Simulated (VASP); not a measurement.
# SnAu (P6_3/mmc) in VASP: notebook

The runs below take SnAu through single point, with r2SCAN+rVV10.

Everything below comes from runs of VASP 6.6.1. Logs are shortened: lines on timing, memory, paths and dates and some standing lists are left out, and cuts for length are marked.

### Step 1. The cell of the first run

Symmetry: P6_3/mmc, No. 194, hexagonal system. Conventional cell: a = 4.314 Å, b = 4.314 Å, c = 5.512 Å, α = 90.00°, β = 90.00°, γ = 120.00°. Within 3.8 Å of Sn (site symmetry -6m2) lie 6 Au at 2.85 Å and 6 Sn at 3.71 Å. Au (site symmetry -3m) has 2 Au at 2.76 Å and 6 Sn at 2.85 Å within 3.6 Å.

### Step 2. Single point, r2SCAN+rVV10

POSCAR

```
SnAu
1.0
    4.3140000000      0.0000000000      0.0000000000
   -2.1570000000      3.7360335919      0.0000000000
    0.0000000000      0.0000000000      5.5120000000
Sn Au
2 2
Direct
    0.3333333333      0.6666666667      0.2500000000
    0.6666666667      0.3333333333      0.7500000000
    0.0000000000      0.0000000000      0.0000000000
    0.0000000000      0.0000000000      0.5000000000
```

INCAR.step1

```
PREC = Accurate
ENCUT = 550
ISMEAR = 0
SIGMA = 0.1
LREAL = F
LASPH = T
NELM = 120
NBANDS = 33
GGA = PE
ALGO = Normal
EDIFF = 1E-5
LWAVE = T
LCHARG = F
GGA_COMPAT = F
```

INCAR.step2

```
PREC = Accurate
ENCUT = 550
EDIFF = 1E-6
ISMEAR = 0
SIGMA = 0.1
LREAL = F
LASPH = T
NELM = 120
ALGO = Normal
ISIF = 2
LWAVE = F
LCHARG = T
METAGGA = R2SCAN
LMIXTAU = T
LUSE_VDW = T
IVDW_NL = 2
BPARAM = 11.95
CPARAM = 0.0093
LELF = T
LVHAR = T
NBANDS = 33
ISTART = 1
GGA_COMPAT = F
```

KPOINTS

```
Automatic mesh
0
Gamma
  6 6 4
```

Potentials or basis: VASP PAW PBE potentials, release 64 (Sn_d, Au).

Run with:

```console
$ cat potpaw_PBE.64/Sn_d/POTCAR potpaw_PBE.64/Au/POTCAR > POTCAR
$ cp INCAR.step1 INCAR
$ mpirun -np 1 vasp_std > vasp.out
$ cp INCAR.step2 INCAR
$ mpirun -np 1 vasp_std > vasp.out
```

OUTCAR:

```text
PREC = Accurate
   ENCUT = 550
   EDIFF = 1E-6
   ISMEAR = 0
   LREAL = F
   LASPH = T
   NELM = 120
   ISIF = 2
   METAGGA = R2SCAN
   IVDW_NL = 2
   BPARAM = 11.95
   ISTART = 1

 ion  position               nearest neighbor table
   1  0.333  0.667  0.250-   3 2.85   4 2.85   3 2.85   4 2.85   3 2.85   4 2.85   2 3.71   2 3.71
                             2 3.71   2 3.71   2 3.71   2 3.71
   2  0.667  0.333  0.750-   3 2.85   4 2.85   3 2.85   4 2.85   3 2.85   4 2.85   1 3.71   1 3.71
                             1 3.71   1 3.71   1 3.71   1 3.71
   3  0.000  0.000  0.000-   4 2.76   4 2.76   1 2.85   2 2.85   1 2.85   2 2.85   2 2.85   1 2.85

   4  0.000  0.000  0.500-   3 2.76   3 2.76   1 2.85   2 2.85   1 2.85   2 2.85   2 2.85   1 2.85

  LATTYP: Found a hexagonal cell.
 ALAT       =     4.3140000000
 C/A-ratio  =     1.2777005100

  Lattice vectors:

 A1 = (   4.3140000000,   0.0000000000,   0.0000000000)
 A2 = (  -2.1570000000,   3.7360335919,   0.0000000000)
 A3 = (   0.0000000000,   0.0000000000,   5.5120000000)

Analysis of symmetry for initial positions (statically):
=====================================================================
 Subroutine PRICEL returns:
 Original cell was already a primitive cell.

 Routine SETGRP: Setting up the symmetry group for a
 hexagonal supercell.

 Subroutine GETGRP returns: Found 24 space group operations
 (whereof 12 operations were pure point group operations)
 out of a pool of 24 trial point group operations.

The static configuration has the point symmetry D_3d.
 The point group associated with its full space group is D_6h.

Analysis of symmetry for dynamics (positions and initial velocities):
=====================================================================
 Subroutine PRICEL returns:
 Original cell was already a primitive cell.

 Routine SETGRP: Setting up the symmetry group for a
 hexagonal supercell.

 Subroutine GETGRP returns: Found 24 space group operations
 (whereof 12 operations were pure point group operations)
 out of a pool of 24 trial point group operations.

The dynamic configuration has the point symmetry D_3d.
 The point group associated with its full space group is D_6h.

 Subroutine INISYM returns: Found 24 space group operations
 (whereof 12 operations are pure point group operations),
 and found     1 'primitive' translations

----------------------------------------------------------------------------------------

                                     Primitive cell

  volume of cell :      88.8383

  direct lattice vectors                    reciprocal lattice vectors
     4.314000000  0.000000000  0.000000000     0.231803431  0.133831773  0.000000000
    -2.157000000  3.736033592  0.000000000     0.000000000  0.267663546  0.000000000
     0.000000000  0.000000000  5.512000000     0.000000000  0.000000000  0.181422351

  length of vectors
     4.314000000  4.314000000  5.512000000     0.267663546  0.267663546  0.181422351

  position of ions in fractional coordinates (direct lattice)
     0.333333333  0.666666667  0.250000000
     0.666666667  0.333333333  0.750000000
     0.000000000  0.000000000  0.000000000
     0.000000000  0.000000000  0.500000000

  ion indices of the primitive-cell ions
   primitive index   ion index
                 1           1
                 2           2
                 3           3
                 4           4

----------------------------------------------------------------------------------------

 KPOINTS: Automatic mesh

Automatic generation of k-mesh.
 Grid dimensions read from file:
 generate k-points for:    6    6    4

 Generating k-lattice:

  Cartesian coordinates                     Fractional coordinates (reciprocal lattice)
     0.038633905  0.022305296  0.000000000     0.166666667  0.000000000  0.000000000
     0.000000000  0.044610591  0.000000000     0.000000000  0.166666667  0.000000000
     0.000000000  0.000000000  0.045355588     0.000000000  0.000000000  0.250000000

  Length of vectors
     0.044610591  0.044610591  0.045355588

  Shift w.r.t. Gamma in fractional coordinates (k-lattice)
     0.000000000  0.000000000  0.000000000

 Subroutine IBZKPT returns following result:
 ===========================================

 Found     21 irreducible k-points:

 Following reciprocal coordinates:
            Coordinates               Weight
  0.000000  0.000000  0.000000      1.000000
  0.166667  0.000000  0.000000      6.000000
  0.333333  0.000000  0.000000      6.000000
  0.500000  0.000000  0.000000      3.000000
  0.166667  0.166667  0.000000      6.000000
  0.333333  0.166667  0.000000     12.000000
[... 13 lines left out ...]
  0.333333  0.166667  0.500000     12.000000
  0.333333  0.333333  0.500000      2.000000
   k-points           NKPTS =     21   k-points in BZ     NKDIM =     21   number of bands    NBANDS=     33
   number of dos      NEDOS =    301   number of ions     NIONS =      4
   total plane-waves  NPLWV =  54432
   dimension x,y,z NGX =    36 NGY =   36 NGZ =   42
   dimension x,y,z NGXF=    72 NGYF=   72 NGZF=   84
   ions per type =               2   2
   NGX,Y,Z   is equivalent  to a cutoff of  13.87, 13.87, 12.67 a.u.
   NGXF,Y,Z  is equivalent  to a cutoff of  27.75, 27.75, 25.34 a.u.
 SYSTEM =  unknown system
   PREC   = accura    normal or accurate (medium, high low for compatibility)
   ISTART =      1    job   : 0-new  1-cont  2-samecut
   ICHARG =      0    charge: 1-file 2-atom 10-const
   ISPIN  =      1    spin polarized calculation?
   LNONCOLLINEAR =      F non collinear calculations
   LSORBIT =      F    spin-orbit coupling
   LASPH  =      T    aspherical Exc in radial PAW
   ENCUT  =  550.0 eV  40.42 Ry    6.36 a.u.   8.25  8.25 10.54*2*pi/ulx,y,z
   NELM   =    120;   NELMIN=  2; NELMDL=  0     # of ELM steps
   EDIFF  = 0.1E-05   stopping-criterion for ELM
   LREAL  =      F    real-space projection
   EDIFFG = 0.1E-04   stopping-criterion for IOM
   NSW    =      0    number of steps for IOM
   IBRION =     -1    ionic relax: 0-MD 1-quasi-New 2-CG
   NFREE  =      0    steps in history (QN), initial steepest desc. (CG)
   ISIF   =      2    stress and relaxation
   ISYM   =      2    0-nonsym 1-usesym 2-fastsym
   POTIM  = 0.5000    time-step for ionic-motion
   TEBEG  =    0.0;   TEEND  =   0.0 temperature during run
   PSTRESS=    0.0 pullay stress
   NELECT =      50.0000    total number of electrons
   NUPDOWN=      -1.0000    fix difference up-down
   EMIN   =  10.00;   EMAX   =-10.00  energy-range for DOS
   EFERMI =   0.00;   METHOD = LEGACY
   ISMEAR =     0;   SIGMA  =   0.10  broadening in eV -4-tet -1-fermi 0-gaus
   EFERMI_NEDOS =   21; number of points for ismear=-14 and -15
   IALGO  =     38    algorithm
   IMIX   =      4    mixing-type and parameters
     AMIX     =   0.40;   BMIX     =  1.00
     AMIX_MAG =   1.60;   BMIX_MAG =  1.00
  volume/ion in A,a.u.               =      22.21       149.88
  Fermi-wavevector in a.u.,A,eV,Ry     =   1.351652  2.554251 24.857331  1.826962
  Thomas-Fermi vector in A             =   2.479056
   LORBIT       =      0    0 simple, 1 ext, 2 COOP (PROOUT), +10 PAW based schemes
   METAGGA = R2SCAN    functional components
   LHFCALC =     F    Hartree Fock is set to
   AEXX    =    0.0000 exact exchange contribution
   IVDW_NL    =     2    kernel type
   BPARAM     =11.9500
   IVDW    =     0    specifies the selected vdW correction
   LEPSILON=     F    determine dielectric tensor
   LRPA    =     F    only Hartree local field effects (RPA)
 non-spin polarized calculation
 Gauss-broadening in eV      SIGMA  =   0.10
  energy-cutoff  :      550.00
  volume of cell :       88.84
 maximum number of plane-waves:      2667
 NGX is ok and might be reduce to    36
   NGX = 17   NGY = 17   NGZ = 21

 number of electron      49.9999994 magnetization

 Free energy of the ion-electron system (eV)
  ---------------------------------------------------
  ext. energy  EPLUGINS =         0.00000000
  ---------------------------------------------------
  free energy    TOTEN  =      -150.00627045 eV

  energy without entropy =     -149.99952021  energy(sigma->0) =     -150.00289533

 E-fermi :   8.6511     XC(G=0): -12.0808

 val. band max:        8.6110460935   @ k =   0.1667   0.1667   0.2500
 cond. band min:       8.8815402970   @ k =   0.3333   0.0000   0.0000
 fundamental gap:      0.2704942035
 Fermi energy:         8.6510914430

 k-point     1 :       0.0000    0.0000    0.0000
  band No.  band energies     occupation
      1     -13.6948      2.00000
      2     -13.6948      2.00000
      3     -13.6738      2.00000
      4     -13.6738      2.00000
      5     -13.6661      2.00000
      6     -13.6661      2.00000
[... 25 lines left out ...]
     32      14.9099      0.00000
     33      16.3368      0.00000

 k-point     2 :       0.1667    0.0000    0.0000
  band No.  band energies     occupation
      1     -13.6942      2.00000
      2     -13.6889      2.00000
      3     -13.6754      2.00000
      4     -13.6699      2.00000
      5     -13.6692      2.00000
      6     -13.6628      2.00000
[... 25 lines left out ...]
     32      15.5303      0.00000
     33      15.7566      0.00000

 k-point     3 :       0.3333    0.0000    0.0000
  band No.  band energies     occupation
      1     -13.6930      2.00000
      2     -13.6873      2.00000
      3     -13.6861      2.00000
      4     -13.6641      2.00000
      5     -13.6601      2.00000
      6     -13.6563      2.00000
[... 25 lines left out ...]
     32      14.4781      0.00000
     33      16.8168      0.00000

 k-point     4 :       0.5000    0.0000    0.0000
  band No.  band energies     occupation
      1     -13.6934      2.00000
      2     -13.6924      2.00000
      3     -13.6909      2.00000
      4     -13.6592      2.00000
      5     -13.6554      2.00000
      6     -13.6532      2.00000
[... 25 lines left out ...]
     32      14.0649      0.00000
     33      19.1869      0.00000

 k-point     5 :       0.1667    0.1667    0.0000
  band No.  band energies     occupation
      1     -13.6983      2.00000
      2     -13.6790      2.00000
      3     -13.6789      2.00000
      4     -13.6722      2.00000
      5     -13.6632      2.00000
      6     -13.6567      2.00000
[... 496 lines left out ...]
 k-point    19 :       0.1667    0.1667    0.5000
  band No.  band energies     occupation
      1     -13.6861      2.00000
      2     -13.6861      2.00000
      3     -13.6756      2.00000
      4     -13.6756      2.00000
      5     -13.6517      2.00000
      6     -13.6517      2.00000
[... 25 lines left out ...]
     32      15.4758      0.00000
     33      17.8411      0.00000

 k-point    20 :       0.3333    0.1667    0.5000
  band No.  band energies     occupation
      1     -13.6790      2.00000
      2     -13.6790      2.00000
      3     -13.6698      2.00000
      4     -13.6698      2.00000
      5     -13.6616      2.00000
      6     -13.6616      2.00000
[... 25 lines left out ...]
     32      16.9980      0.00000
     33      17.4375      0.00000

 k-point    21 :       0.3333    0.3333    0.5000
  band No.  band energies     occupation
      1     -13.6708      2.00000
      2     -13.6708      2.00000
      3     -13.6633      2.00000
      4     -13.6633      2.00000
      5     -13.6611      2.00000
      6     -13.6611      2.00000
[... 25 lines left out ...]
     32      16.0039      0.00000
     33      17.7374      0.00000

------------------------ aborting loop because EDIFF is reached ----------------------------------------

  FORCE on cell =-STRESS in cart. coord.  units (eV):
  Direction    XX          YY          ZZ          XY          YZ          ZX
  --------------------------------------------------------------------------------------
  -------------------------------------------------------------------------------------
  Total        0.9438547      0.9438547      1.9726981      0.0000000      0.0000000      0.0000000
  in kB       17.0221970     17.0221970     35.5771447      0.0000000      0.0000000      0.0000000
  external PRESSURE =      23.2071795 kB  Pullay stress =       0.0000000 kB

 VOLUME and BASIS-vectors are now :
 -----------------------------------------------------------------------------
  energy-cutoff  :      550.00
  volume of cell :       88.84
      direct lattice vectors                 reciprocal lattice vectors
     4.314000000  0.000000000  0.000000000     0.231803431  0.133831773  0.000000000
    -2.157000000  3.736033592  0.000000000     0.000000000  0.267663546  0.000000000
     0.000000000  0.000000000  5.512000000     0.000000000  0.000000000  0.181422351

 POSITION                                       TOTAL-FORCE (eV/Angst)
 -----------------------------------------------------------------------------------
     -0.00000      2.49069      1.37800         0.000000     -0.000000      0.000000
      2.15700      1.24534      4.13400        -0.000000      0.000000      0.000000
      0.00000      0.00000      0.00000        -0.000000      0.000000      0.000000
      0.00000      0.00000      2.75600        -0.000000      0.000000      0.000000
 -----------------------------------------------------------------------------------
    total drift:                                0.000000     -0.000000      0.000000

  FREE ENERGIE OF THE ION-ELECTRON SYSTEM (eV)
  ---------------------------------------------------
  free  energy   TOTEN  =      -150.0062704540 eV

  energy  without entropy=     -149.9995202067  energy(sigma->0) =     -150.00289533
```

It took 4.9 min on 1 thread of Oxide Virtual Turin-like, shared host; peak memory 0.43 GiB.

What came out:

```
Free energy            : -150.0063 eV
Pressure               : 2.3 GPa
Band gap on the k mesh : zero (bands 25 and 26 overlap by 5.13 eV)
```

Levels at points of the mesh, in eV from the Fermi level:
```tsv
k point	band 23	band 24	band 25	band 26	band 27	band 28
(0.00, 0.00, 0.00)	-0.97	0.86	0.86	3.17	3.40	3.52
(0.50, 0.00, 0.00)	-2.24	-2.05	-2.00	-1.05	0.82	3.91
(0.00, 0.00, 0.50)	0.26	0.26	2.68	2.68	2.68	2.68
(0.50, 0.00, 0.50)	-4.15	-4.15	0.54	0.54	1.85	1.85
```

Caveat: the PAW data sets were made with another functional, which shifts forces and pressure a little; spin-orbit coupling is left out, which moves the levels of the heavy elements.

(Continued in part 2 of 2.)

The gap in the log of VASP goes by the Fermi energy; the results here count the filled bands.